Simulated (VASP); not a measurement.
# TiRh3 (Pm-3m) in VASP: relaxation of the atoms with r2SCAN

Aim: the relaxation of the atoms of TiRh3 with r2SCAN.

Everything below comes from runs of VASP 6.6.1. Logs are shortened: lines on timing, memory, paths and dates and some standing lists are left out, and cuts for length are marked.

### 1 The cell of the first run

Symmetry: Pm-3m, No. 221, cubic system. The conventional cell has a = 3.796 Å, b = 3.796 Å, c = 3.796 Å, α = 90.00°, β = 90.00°, γ = 90.00°. Within 3.5 Å of Ti (site symmetry m-3m) lie 12 Rh at 2.68 Å. Within 3.5 Å of Rh (site symmetry 4/mmm) lie 4 Ti at 2.68 Å and 8 Rh at 2.68 Å.

### 2 Relaxation of the atoms, r2SCAN

Input file POSCAR:

```
TiRh3
1.0
    3.7958999700      0.0000000000      0.0000000000
    0.0000000000      3.7958999700      0.0000000000
    0.0000000000      0.0000000000      3.7958999700
Ti Rh
1 3
Direct
    0.0000000000      0.0000000000      0.0000000000
    0.0000000000      0.5000000000      0.5000000000
    0.5000000000      0.0000000000      0.5000000000
    0.5000000000      0.5000000000      0.0000000000
```

Input file INCAR.step1:

```
SYSTEM = TiRh3
PREC = Accurate
ENCUT = 520
ISMEAR = -1
SIGMA = 0.1
LREAL = .FALSE.
LASPH = .TRUE.
NELM = 60
GGA = PE
ALGO = Normal
EDIFF = 1E-4
LWAVE = .TRUE.
LCHARG = .FALSE.
```

Input file INCAR.step2:

```
SYSTEM = TiRh3
PREC = Accurate
ENCUT = 520
EDIFF = 1E-6
ISMEAR = -1
SIGMA = 0.1
LREAL = .FALSE.
LASPH = .TRUE.
NELM = 60
ALGO = Normal
ISIF = 2
LWAVE = .FALSE.
LCHARG = .FALSE.
METAGGA = R2SCAN
LMIXTAU = .TRUE.
IBRION = 2
NSW = 50
EDIFFG = -0.01
ISTART = 1
```

Input file KPOINTS:

```
Automatic mesh
0
G
  9 9 9
  0 0 0
```

Potentials or basis: VASP PAW PBE potentials, release 64 (Ti_sv, Rh_pv).

Launch:

```bash
> cat potpaw_PBE.64/Ti_sv/POTCAR potpaw_PBE.64/Rh_pv/POTCAR > POTCAR
> cp INCAR.step1 INCAR
> mpirun -np 1 vasp_std > vasp.out
> cp INCAR.step2 INCAR
> mpirun -np 1 vasp_std > vasp.out
```

OUTCAR:

```text
SYSTEM = TiRh3
   PREC = Accurate
   ENCUT = 520
   EDIFF = 1E-6
   ISMEAR = -1
   LREAL = .FALSE.
   LASPH = .TRUE.
   NELM = 60
   ISIF = 2
   METAGGA = R2SCAN
   IBRION = 2
   NSW = 50
   EDIFFG = -0.01
   ISTART = 1

 ion  position               nearest neighbor table
   1  0.000  0.000  0.000-   2 2.68   3 2.68   4 2.68   2 2.68   3 2.68   2 2.68   4 2.68   2 2.68
                             3 2.68   4 2.68   3 2.68   4 2.68
   2  0.000  0.500  0.500-   1 2.68   3 2.68   4 2.68   1 2.68   4 2.68   1 2.68   3 2.68   1 2.68
                             3 2.68   4 2.68   4 2.68   3 2.68
   3  0.500  0.000  0.500-   1 2.68   2 2.68   4 2.68   1 2.68   4 2.68   2 2.68   4 2.68   4 2.68
                             1 2.68   2 2.68   1 2.68   2 2.68
   4  0.500  0.500  0.000-   1 2.68   2 2.68   3 2.68   2 2.68   3 2.68   1 2.68   3 2.68   3 2.68
                             1 2.68   2 2.68   2 2.68   1 2.68

  LATTYP: Found a simple cubic cell.
 ALAT       =     3.7958999700

  Lattice vectors:

 A1 = (   3.7958999700,   0.0000000000,   0.0000000000)
 A2 = (   0.0000000000,   3.7958999700,   0.0000000000)
 A3 = (   0.0000000000,   0.0000000000,   3.7958999700)

Analysis of symmetry for initial positions (statically):
=====================================================================
 Subroutine PRICEL returns:
 Original cell was already a primitive cell.

 Routine SETGRP: Setting up the symmetry group for a
 simple cubic supercell.

 Subroutine GETGRP returns: Found 48 space group operations
 (whereof 48 operations were pure point group operations)
 out of a pool of 48 trial point group operations.

The static configuration has the point symmetry O_h .

Analysis of symmetry for dynamics (positions and initial velocities):
=====================================================================
 Subroutine PRICEL returns:
 Original cell was already a primitive cell.

 Routine SETGRP: Setting up the symmetry group for a
 simple cubic supercell.

 Subroutine GETGRP returns: Found 48 space group operations
 (whereof 48 operations were pure point group operations)
 out of a pool of 48 trial point group operations.

The dynamic configuration has the point symmetry O_h .

 Subroutine INISYM returns: Found 48 space group operations
 (whereof 48 operations are pure point group operations),
 and found     1 'primitive' translations

----------------------------------------------------------------------------------------

                                     Primitive cell

  volume of cell :      54.6946
[... 95 lines left out ...]
   EDIFFG = -.1E-01   stopping-criterion for IOM
   NSW    =     50    number of steps for IOM
   IBRION =      2    ionic relax: 0-MD 1-quasi-New 2-CG
   NFREE  =      1    steps in history (QN), initial steepest desc. (CG)
   ISIF   =      2    stress and relaxation
   ISYM   =      2    0-nonsym 1-usesym 2-fastsym
   POTIM  = 0.5000    time-step for ionic-motion
   TEBEG  =    0.0;   TEEND  =   0.0 temperature during run
   PSTRESS=    0.0 pullay stress
   NELECT =      57.0000    total number of electrons
   NUPDOWN=      -1.0000    fix difference up-down
   EMIN   =  10.00;   EMAX   =-10.00  energy-range for DOS
   EFERMI =   0.00;   METHOD = LEGACY
   ISMEAR =    -1;   SIGMA  =   0.10  broadening in eV -4-tet -1-fermi 0-gaus
   EFERMI_NEDOS =   21; number of points for ismear=-14 and -15
   IALGO  =     38    algorithm
   IMIX   =      4    mixing-type and parameters
     AMIX     =   0.40;   BMIX     =  1.00
     AMIX_MAG =   1.60;   BMIX_MAG =  1.00
  volume/ion in A,a.u.               =      13.67        92.27
  Fermi-wavevector in a.u.,A,eV,Ry     =   1.659784  3.136538 37.482478  2.754884
  Thomas-Fermi vector in A             =   2.747133
   LORBIT       =      0    0 simple, 1 ext, 2 COOP (PROOUT), +10 PAW based schemes
   METAGGA = R2SCAN    functional components
   LHFCALC =     F    Hartree Fock is set to
   AEXX    =    0.0000 exact exchange contribution
   IVDW    =     0    specifies the selected vdW correction
   LEPSILON=     F    determine dielectric tensor
   LRPA    =     F    only Hartree local field effects (RPA)
 conjugate gradient relaxation of ions
 non-spin polarized calculation
  energy-cutoff  :      520.00
  volume of cell :       54.69
 maximum number of plane-waves:      1487
   NGX = 15   NGY = 15   NGZ = 15

 number of electron      57.0000051 magnetization

 Free energy of the ion-electron system (eV)
  ---------------------------------------------------
  ext. energy  EPLUGINS =         0.00000000
  ---------------------------------------------------
  free energy    TOTEN  =       -88.08704824 eV

  energy without entropy =      -87.98008484  energy(sigma->0) =      -88.03356654

 E-fermi :  11.5142     XC(G=0): -14.8878

 val. band max:       11.4958303607   @ k =   0.4444   0.0000   0.0000
 cond. band min:      11.5239789434   @ k =   0.3333   0.1111   0.1111
 fundamental gap:      0.0281485827
 Fermi energy:        11.5142424798

 k-point     1 :       0.0000    0.0000    0.0000
  band No.  band energies     occupation
      1     -47.8783      2.00000
      2     -36.5713      2.00000
      3     -36.5713      2.00000
      4     -36.5713      2.00000
      5     -36.2404      2.00000
      6     -36.2404      2.00000
[... 877 lines left out ...]
     33      13.7647      0.00000
     34      13.9404      0.00000

 [... further k-points ...]

------------------------ aborting loop because EDIFF is reached ----------------------------------------

  FORCE on cell =-STRESS in cart. coord.  units (eV):
  Direction    XX          YY          ZZ          XY          YZ          ZX
  --------------------------------------------------------------------------------------
  -------------------------------------------------------------------------------------
  Total        2.2283572      2.2283572      2.2283572      0.0000000     -0.0000000      0.0000000
  in kB       65.2756350     65.2756350     65.2756350      0.0000000     -0.0000000      0.0000000
  external PRESSURE =      65.2756350 kB  Pullay stress =       0.0000000 kB

 VOLUME and BASIS-vectors are now :
 -----------------------------------------------------------------------------
  energy-cutoff  :      520.00
  volume of cell :       54.69
      direct lattice vectors                 reciprocal lattice vectors
     3.795899970  0.000000000  0.000000000     0.263442137  0.000000000  0.000000000
     0.000000000  3.795899970  0.000000000     0.000000000  0.263442137  0.000000000
     0.000000000  0.000000000  3.795899970     0.000000000  0.000000000  0.263442137

 POSITION                                       TOTAL-FORCE (eV/Angst)
 -----------------------------------------------------------------------------------
      0.00000      0.00000      0.00000         0.000000      0.000000      0.000000
      0.00000      1.89795      1.89795         0.000000      0.000000      0.000000
      1.89795      0.00000      1.89795         0.000000      0.000000      0.000000
      1.89795      1.89795      0.00000         0.000000      0.000000      0.000000
 -----------------------------------------------------------------------------------
    total drift:                                0.000000      0.000000      0.000000

  FREE ENERGIE OF THE ION-ELECTRON SYSTEM (eV)
  ---------------------------------------------------
  free  energy   TOTEN  =       -88.0870482435 eV

  energy  without entropy=      -87.9800848432  energy(sigma->0) =      -88.03356654

 reached required accuracy - stopping structural energy minimisation
```

OUTCAR.step1:

```text
SYSTEM = TiRh3
   PREC = Accurate
   ENCUT = 520
   ISMEAR = -1
   LREAL = .FALSE.
   LASPH = .TRUE.
[... 1119 lines left out ...]
      0.00000      1.89795      1.89795         0.000000      0.000000      0.000000
      1.89795      0.00000      1.89795         0.000000      0.000000      0.000000
      1.89795      1.89795      0.00000         0.000000      0.000000      0.000000
 -----------------------------------------------------------------------------------
    total drift:                                0.000000      0.000000      0.000000

  FREE ENERGIE OF THE ION-ELECTRON SYSTEM (eV)
  ---------------------------------------------------
  free  energy   TOTEN  =       -32.0958347271 eV

  energy  without entropy=      -31.9811204600  energy(sigma->0) =      -32.03847759
```

OSZICAR.step1:

```text
N       E                     dE             d eps       ncg     rms          rms(c)
DAV:   1     0.763356509746E+03    0.76336E+03   -0.33283E+04  2380   0.202E+03
DAV:   2     0.116676157359E+02   -0.75169E+03   -0.73921E+03  2436   0.617E+02
DAV:   3    -0.333461820938E+02   -0.45014E+02   -0.43048E+02  3388   0.144E+02
DAV:   4    -0.350403154746E+02   -0.16941E+01   -0.16823E+01  3000   0.253E+01
DAV:   5    -0.350727984589E+02   -0.32483E-01   -0.32410E-01  3140   0.349E+00    0.192E+01
DAV:   6    -0.327122730401E+02    0.23605E+01   -0.15199E+01  3336   0.272E+01    0.949E+00
DAV:   7    -0.327764449096E+02   -0.64172E-01   -0.12860E+01  3192   0.218E+01    0.683E+00
DAV:   8    -0.320934702575E+02    0.68297E+00   -0.20934E+00  3414   0.891E+00    0.196E+00
DAV:   9    -0.321169524368E+02   -0.23482E-01   -0.29113E-01  3388   0.264E+00    0.152E+00
DAV:  10    -0.320973233665E+02    0.19629E-01   -0.17562E-01  3072   0.258E+00    0.270E-01
DAV:  11    -0.320960498234E+02    0.12735E-02   -0.11878E-02  3122   0.696E-01    0.142E-01
DAV:  12    -0.320958328612E+02    0.21696E-03   -0.10901E-03  2844   0.196E-01    0.132E-02
DAV:  13    -0.320958347271E+02   -0.18658E-05   -0.30734E-05  1356   0.467E-02
   1 F= -.32095835E+02 E0= -.32038478E+02  d E =-.114714E+00
```

Wall time 4.9 min (1 thread of Oxide Virtual Turin-like, shared host); peak memory 0.17 GiB.

What came out:

| Quantity | Value |
| --- | --- |
| Free energy | -88.0870 eV |
| Pressure after relaxing | 6.5 GPa |
| Band gap on the k mesh | zero (an odd number of electrons rules out a gap without spin polarisation) |

Final structure:
```xyz
4
Lattice="3.7959 0.0000 0.0000 0.0000 3.7959 0.0000 0.0000 0.0000 3.7959" Properties=species:S:1:pos:R:3 pbc="T T T"
Ti    0.0000    0.0000    0.0000
Rh    0.0000    1.8979    1.8979
Rh    1.8979    0.0000    1.8979
Rh    1.8979    1.8979    0.0000
```

Caveat: the relaxation stopped at its first step, so nothing moved; the PAW data sets were made with another functional, which shifts forces and pressure a little.

The gap in the log of VASP goes by the Fermi energy; the results here count the filled bands.